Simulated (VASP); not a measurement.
Wanted: the native input for a VASP 6.6.1 run.

```
Task                   : single point
Functional             : PBE
Potentials or basis    : VASP PAW PBE potentials, release 64 (Se, Al)
Cutoff                 : 520 eV
k mesh                 : 3 × 2 × 2
Occupations            : methfessel-paxton, width 0.15 eV
Spin                   : no spin polarisation
Dipole correction      : no
Further INCAR settings : LREAL = Auto; ALGO = Fast; EDIFF = 1e-06; NBANDS = 60
```

The structure of Al8Se11 (a cell with a defect) lies in POSCAR:

```
Al8Se11
1.0
   -0.0000002900      6.7372690000     -0.0000001700
   11.6926142900     -6.7372685000      0.0000001700
    3.7851040000      0.0000000000     -6.2746500000
Se Al
11 8
Direct
    0.9055044447     -0.0073865210      0.4972283466
    0.6086680949      0.1797505453      0.4698545619
    0.1181421548      0.0040062938     -0.0104264014
    0.3985127184      0.3266791852      0.0082117708
    0.2220038192      0.3313291506      0.5134731050
    0.7581415782      0.6729346993     -0.0081743228
    0.5921895590      0.6746439388      0.4877524665
    0.0805929716      0.4992164895      0.0124604673
    0.9011958344      0.4886417630      0.5279040153
    0.4482464726      0.8410399652     -0.0051503962
    0.2473169934      0.8448385444      0.4805933561
    0.5062169722      0.0592464015      0.8726037188
    0.6538576839      0.0510646272      0.3299724921
    0.0687614268      0.1799640655      0.9174758782
    0.2636909465      0.1958921244      0.4026597481
    0.4425658366      0.5399338162      0.8764135078
    0.6269143796      0.5335469137      0.3838792577
    0.1432181916      0.7085731380      0.8730424958
    0.2635533262      0.6973570453      0.3841921181
```

One way to write it, as run:

INCAR

```
SYSTEM = Al8Se11
  PREC = Accurate
  ENCUT = 520
  EDIFF = 1E-6
  ISMEAR = 1
  SIGMA = 0.15
  LREAL = Auto
  LASPH = .True.
  NELM = 80
  ALGO = Fast
  ISIF = 2
  LWAVE = .False.
  LCHARG = .False.
  GGA = PE
  NBANDS = 60
```

KPOINTS

```
Automatic mesh
0
Gamma
  3 2 2
  0 0 0
```

Potentials or basis: VASP PAW PBE potentials, release 64 (Se, Al).

Command:

```bash
$ cat potpaw_PBE.64/Se/POTCAR potpaw_PBE.64/Al/POTCAR > POTCAR
$ mpirun -np 1 vasp_std > vasp.out
```

Results of the run:

The pressure is -0.3 GPa and the largest force is 0.025 eV/Å. The band gap on the k mesh is 0.92 eV, indirect (least direct gap 1.37 eV).

Caveat: the k mesh is coarse (spacing up to 0.50 Å⁻¹), so the values aren't converged.

Run time: 4.5 min on 1 thread of Intel(R) Xeon(R) Platinum 8488C (Sapphire Rapids), on a shared host, peak memory 0.62 GiB.
